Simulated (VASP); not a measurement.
# YB2Mo (Amm2) in VASP: single point with PBEsol

Aim: the single point of YB2Mo with PBEsol.

Everything below comes from runs of VASP 6.6.1. Logs are shortened: lines on timing, memory, paths and dates and some standing lists are left out, and cuts for length are marked.

## Step 1: The cell of the first run

Symmetry: Amm2, No. 38, orthorhombic system. The conventional cell has a = 3.142 Å, b = 3.345 Å, c = 10.224 Å, α = 90.00°, β = 90.00°, γ = 90.00°. Within 3.5 Å of Y (site symmetry mm2) lie 7 B at 2.67 to 2.90 Å and 4 Y at 3.14 to 3.35 Å and 6 Mo at 3.22 to 3.25 Å. B (site symmetry mm2) has 2 B at 1.78 Å and 2 Mo at 2.23 Å within 2.4 Å. B (site symmetry mm2) has 2 B at 1.78 Å and 4 Mo at 2.38 Å within 2.4 Å. Within 3.0 Å of Mo (site symmetry mm2) lie 6 B at 2.23 to 2.38 Å.

## Step 2: Single point, PBEsol

Input file INCAR:

```
PREC = Accurate
ENCUT = 500
EDIFF = 1E-6
ISMEAR = 1
SIGMA = 0.1
LREAL = F
LASPH = T
NELM = 120
ALGO = Normal
ISIF = 2
LWAVE = F
LCHARG = T
GGA = PS
LELF = T
LVHAR = T
NBANDS = 24
GGA_COMPAT = F
```

Input file KPOINTS:

```
Automatic mesh
0
Gamma
  7 7 7
```

Input file POSCAR:

```
YB2Mo
1.0
    3.1421860000      0.0000000000      0.0000000000
    0.0000000000      1.6726760000      5.1119170000
    0.0000000000     -1.6726760000      5.1119170000
Y B Mo
1 2 1
Direct
    0.0000000000      0.1571880000      0.1571880000
    0.5000000000      0.5233040000      0.5233040000
    0.0000000000      0.4407450000      0.4407450000
    0.5000000000      0.8787630000      0.8787630000
```

Potentials or basis: VASP PAW PBE potentials, release 64 (Y_sv, B, Mo_sv).

The run is started by

```
> cat potpaw_PBE.64/Y_sv/POTCAR potpaw_PBE.64/B/POTCAR potpaw_PBE.64/Mo_sv/POTCAR > POTCAR
> mpirun -np 1 vasp_std > vasp.out
```

OUTCAR:

```text
PREC = Accurate
   ENCUT = 500
   EDIFF = 1E-6
   ISMEAR = 1
   LREAL = F
   LASPH = T
   NELM = 120
   ISIF = 2
   GGA = PS

 ion  position               nearest neighbor table
   1  0.000  0.157  0.157-   2 2.67   2 2.67   2 2.67   2 2.67   3 2.77   3 2.77   3 2.90   4 3.22
                             4 3.22   4 3.22   4 3.22   4 3.25   4 3.25
   2  0.500  0.523  0.523-   3 1.78   3 1.78   4 2.23   4 2.23   1 2.67   1 2.67   1 2.67   1 2.67

   3  0.000  0.441  0.441-   2 1.78   2 1.78   4 2.38   4 2.38   4 2.38   4 2.38   1 2.77   1 2.77
                             1 2.90
   4  0.500  0.879  0.879-   2 2.23   2 2.23   3 2.38   3 2.38   3 2.38   3 2.38   1 3.22   1 3.22
                             1 3.22   1 3.22   1 3.25   1 3.25

  LATTYP: Found a base centered orthorhombic cell.
 ALAT       =     3.3453520000
 B/A-ratio  =     3.0561310140
 C/A-ratio  =     0.9392691711

  Lattice vectors:

 A1 = (   0.0000000000,   1.6726760000,  -5.1119170000)
 A2 = (   0.0000000000,   1.6726760000,   5.1119170000)
 A3 = (   3.1421860000,   0.0000000000,   0.0000000000)

Analysis of symmetry for initial positions (statically):
=====================================================================
 Subroutine PRICEL returns:
 Original cell was already a primitive cell.

 Routine SETGRP: Setting up the symmetry group for a
 base centered orthorhombic supercell.

 Subroutine GETGRP returns: Found  4 space group operations
 (whereof  4 operations were pure point group operations)
 out of a pool of  8 trial point group operations.

The static configuration has the point symmetry C_2v.

Analysis of symmetry for dynamics (positions and initial velocities):
=====================================================================
 Subroutine PRICEL returns:
 Original cell was already a primitive cell.

 Routine SETGRP: Setting up the symmetry group for a
 base centered orthorhombic supercell.

 Subroutine GETGRP returns: Found  4 space group operations
 (whereof  4 operations were pure point group operations)
 out of a pool of  8 trial point group operations.

The dynamic configuration has the point symmetry C_2v.

 Subroutine INISYM returns: Found  4 space group operations
 (whereof  4 operations are pure point group operations),
 and found     1 'primitive' translations

[... 96 lines left out ...]
   ENCUT  =  500.0 eV  36.75 Ry    6.06 a.u.   5.73  9.81  9.81*2*pi/ulx,y,z
   NELM   =    120;   NELMIN=  2; NELMDL= -5     # of ELM steps
   EDIFF  = 0.1E-05   stopping-criterion for ELM
   LREAL  =      F    real-space projection
   EDIFFG = 0.1E-04   stopping-criterion for IOM
   NSW    =      0    number of steps for IOM
   IBRION =     -1    ionic relax: 0-MD 1-quasi-New 2-CG
   NFREE  =      0    steps in history (QN), initial steepest desc. (CG)
   ISIF   =      2    stress and relaxation
   ISYM   =      2    0-nonsym 1-usesym 2-fastsym
   POTIM  = 0.5000    time-step for ionic-motion
   TEBEG  =    0.0;   TEEND  =   0.0 temperature during run
   PSTRESS=    0.0 pullay stress
   NELECT =      31.0000    total number of electrons
   NUPDOWN=      -1.0000    fix difference up-down
   EMIN   =  10.00;   EMAX   =-10.00  energy-range for DOS
   EFERMI =   0.00;   METHOD = LEGACY
   ISMEAR =     1;   SIGMA  =   0.10  broadening in eV -4-tet -1-fermi 0-gaus
   EFERMI_NEDOS =   21; number of points for ismear=-14 and -15
   IALGO  =     38    algorithm
   IMIX   =      4    mixing-type and parameters
     AMIX     =   0.40;   BMIX     =  1.00
     AMIX_MAG =   1.60;   BMIX_MAG =  1.00
  volume/ion in A,a.u.               =      13.43        90.66
  Fermi-wavevector in a.u.,A,eV,Ry     =   1.362834  2.575382 25.270318  1.857316
  Thomas-Fermi vector in A             =   2.489289
   LORBIT       =      0    0 simple, 1 ext, 2 COOP (PROOUT), +10 PAW based schemes
   GGA     = PS    functional components
   LHFCALC =     F    Hartree Fock is set to
   AEXX    =    0.0000 exact exchange contribution
   IVDW    =     0    specifies the selected vdW correction
   LEPSILON=     F    determine dielectric tensor
   LRPA    =     F    only Hartree local field effects (RPA)
 non-spin polarized calculation
 Methfessel and Paxton  Order N= 1 SIGMA  =   0.10
  energy-cutoff  :      500.00
  volume of cell :       53.74
 maximum number of plane-waves:      1375
 NGX is ok and might be reduce to    24
   NGX = 11   NGY = 19   NGZ = 19

 number of electron      31.0000001 magnetization

 Free energy of the ion-electron system (eV)
  ---------------------------------------------------
  ext. energy  EPLUGINS =         0.00000000
  ---------------------------------------------------
  free energy    TOTEN  =       -34.33370523 eV

  energy without entropy =      -34.33433909  energy(sigma->0) =      -34.33391652

 E-fermi :   6.9171     XC(G=0): -11.9756

 val. band max:        6.8904001573   @ k =   0.2857   0.1429   0.1429
 cond. band min:       6.9254710347   @ k =   0.2857   0.1429   0.0000
 fundamental gap:      0.0350708774
 Fermi energy:         6.9171160087

 k-point     1 :       0.0000    0.0000    0.0000
  band No.  band energies     occupation
      1     -53.6385      2.00000
      2     -34.4472      2.00000
      3     -27.7747      2.00000
      4     -27.7669      2.00000
      5     -27.5988      2.00000
      6     -14.5922      2.00000
[... 637 lines left out ...]
     23      13.4313      0.00000
     24      14.7533      0.00000

 [... further k-points ...]

------------------------ aborting loop because EDIFF is reached ----------------------------------------

  FORCE on cell =-STRESS in cart. coord.  units (eV):
  Direction    XX          YY          ZZ          XY          YZ          ZX
  --------------------------------------------------------------------------------------
  -------------------------------------------------------------------------------------
  Total       -1.8129789     -2.1898722     -1.6501972      0.0000000      0.0000000      0.0000000
  in kB      -54.0562396    -65.2937860    -49.2026980      0.0000000      0.0000000      0.0000000
  external PRESSURE =     -56.1842412 kB  Pullay stress =       0.0000000 kB

 VOLUME and BASIS-vectors are now :
 -----------------------------------------------------------------------------
  energy-cutoff  :      500.00
  volume of cell :       53.74
      direct lattice vectors                 reciprocal lattice vectors
     3.142186000  0.000000000  0.000000000     0.318249779  0.000000000  0.000000000
     0.000000000  1.672676000  5.111917000     0.000000000  0.298922206  0.097810665
     0.000000000 -1.672676000  5.111917000     0.000000000 -0.298922206  0.097810665

 POSITION                                       TOTAL-FORCE (eV/Angst)
 -----------------------------------------------------------------------------------
      0.00000      0.00000      1.60706         0.000000      0.000000     -0.044428
      1.57109      0.00000      5.35017         0.000000      0.000000     -0.097164
      0.00000      0.00000      4.50610         0.000000      0.000000     -0.027609
      1.57109      0.00000      8.98433         0.000000      0.000000      0.169201
 -----------------------------------------------------------------------------------
    total drift:                                0.000000      0.000000     -0.000284

  FREE ENERGIE OF THE ION-ELECTRON SYSTEM (eV)
  ---------------------------------------------------
  free  energy   TOTEN  =       -34.3337052307 eV

  energy  without entropy=      -34.3343390947  energy(sigma->0) =      -34.33391652
```

OSZICAR:

```text
N       E                     dE             d eps       ncg     rms          rms(c)
DAV:   1     0.203118479915E+03    0.20312E+03   -0.16389E+04  3072   0.123E+03
DAV:   2    -0.299224378785E+02   -0.23304E+03   -0.22359E+03  3672   0.345E+02
DAV:   3    -0.386945999524E+02   -0.87722E+01   -0.86357E+01  5264   0.556E+01
DAV:   4    -0.388800856041E+02   -0.18549E+00   -0.18540E+00  3456   0.653E+00
DAV:   5    -0.388849327199E+02   -0.48471E-02   -0.48469E-02  4440   0.780E-01    0.421E+01
DAV:   6    -0.351336126050E+02    0.37513E+01   -0.19547E+01  3464   0.260E+01    0.207E+01
DAV:   7    -0.348176724894E+02    0.31594E+00   -0.68772E+00  3872   0.162E+01    0.237E+01
DAV:   8    -0.343488151056E+02    0.46886E+00   -0.10162E+00  3664   0.611E+00    0.967E+00
DAV:   9    -0.343380157145E+02    0.10799E-01   -0.14693E-01  3824   0.237E+00    0.152E+00
DAV:  10    -0.343339996214E+02    0.40161E-02   -0.20993E-02  3624   0.105E+00    0.741E-01
DAV:  11    -0.343337399512E+02    0.25967E-03   -0.16692E-03  3952   0.299E-01    0.108E-01
DAV:  12    -0.343337090539E+02    0.30897E-04   -0.18875E-04  3616   0.984E-02    0.579E-02
DAV:  13    -0.343337078746E+02    0.11793E-05   -0.13625E-05  4144   0.233E-02    0.423E-02
DAV:  14    -0.343337054879E+02    0.23867E-05   -0.49565E-06  3176   0.159E-02    0.144E-02
DAV:  15    -0.343337052307E+02    0.25723E-06   -0.55228E-07  1680   0.581E-03
   1 F= -.34333705E+02 E0= -.34333917E+02  d E =0.633864E-03
```

stdout:

```text
POSCAR found type information on POSCAR Y B Mo
 POSCAR found :  3 types and       4 ions
 scaLAPACK will be used
 -----------------------------------------------------------------------------
|                                                                             |
|                                                                             |
|     You enforced a specific xc type in the INCAR file but a different       |
|     I HOPE YOU KNOW WHAT YOU ARE DOING!                                     |
|                                                                             |
 -----------------------------------------------------------------------------

 LDA part: xc-table for (Slater+PW92), standard interpolation
 POSCAR, INCAR and KPOINTS ok, starting setup
 FFT: planning ... GRIDC
 FFT: planning ... GRID_SOFT
 FFT: planning ... GRID
 WAVECAR not read
 entering main loop
```

Wall time 2.2 min (1 thread of Intel Xeon (Emerald Rapids), shared host); peak memory 0.26 GiB.

What came out:

| Property | Result |
| --- | --- |
| Free energy | -34.3337 eV |
| Pressure | -5.6 GPa |
| Largest force | 0.169 eV/Å |
| Band gap on the k mesh | zero (an odd number of electrons rules out a gap without spin polarisation) |

Forces in eV/Å, atoms in the order of the input:
```
Y    0.000  0.000 -0.044
B    0.000  0.000 -0.097
B    0.000  0.000 -0.028
Mo   0.000  0.000  0.169
```

Caveat: the cell stands under tension; the PAW data sets were made with another functional, which shifts forces and pressure a little; an odd number of electrons without spin polarisation forces a metal; a magnetic or distorted state may lie lower.

The gap in the log of VASP goes by the Fermi energy; the results here count the filled bands.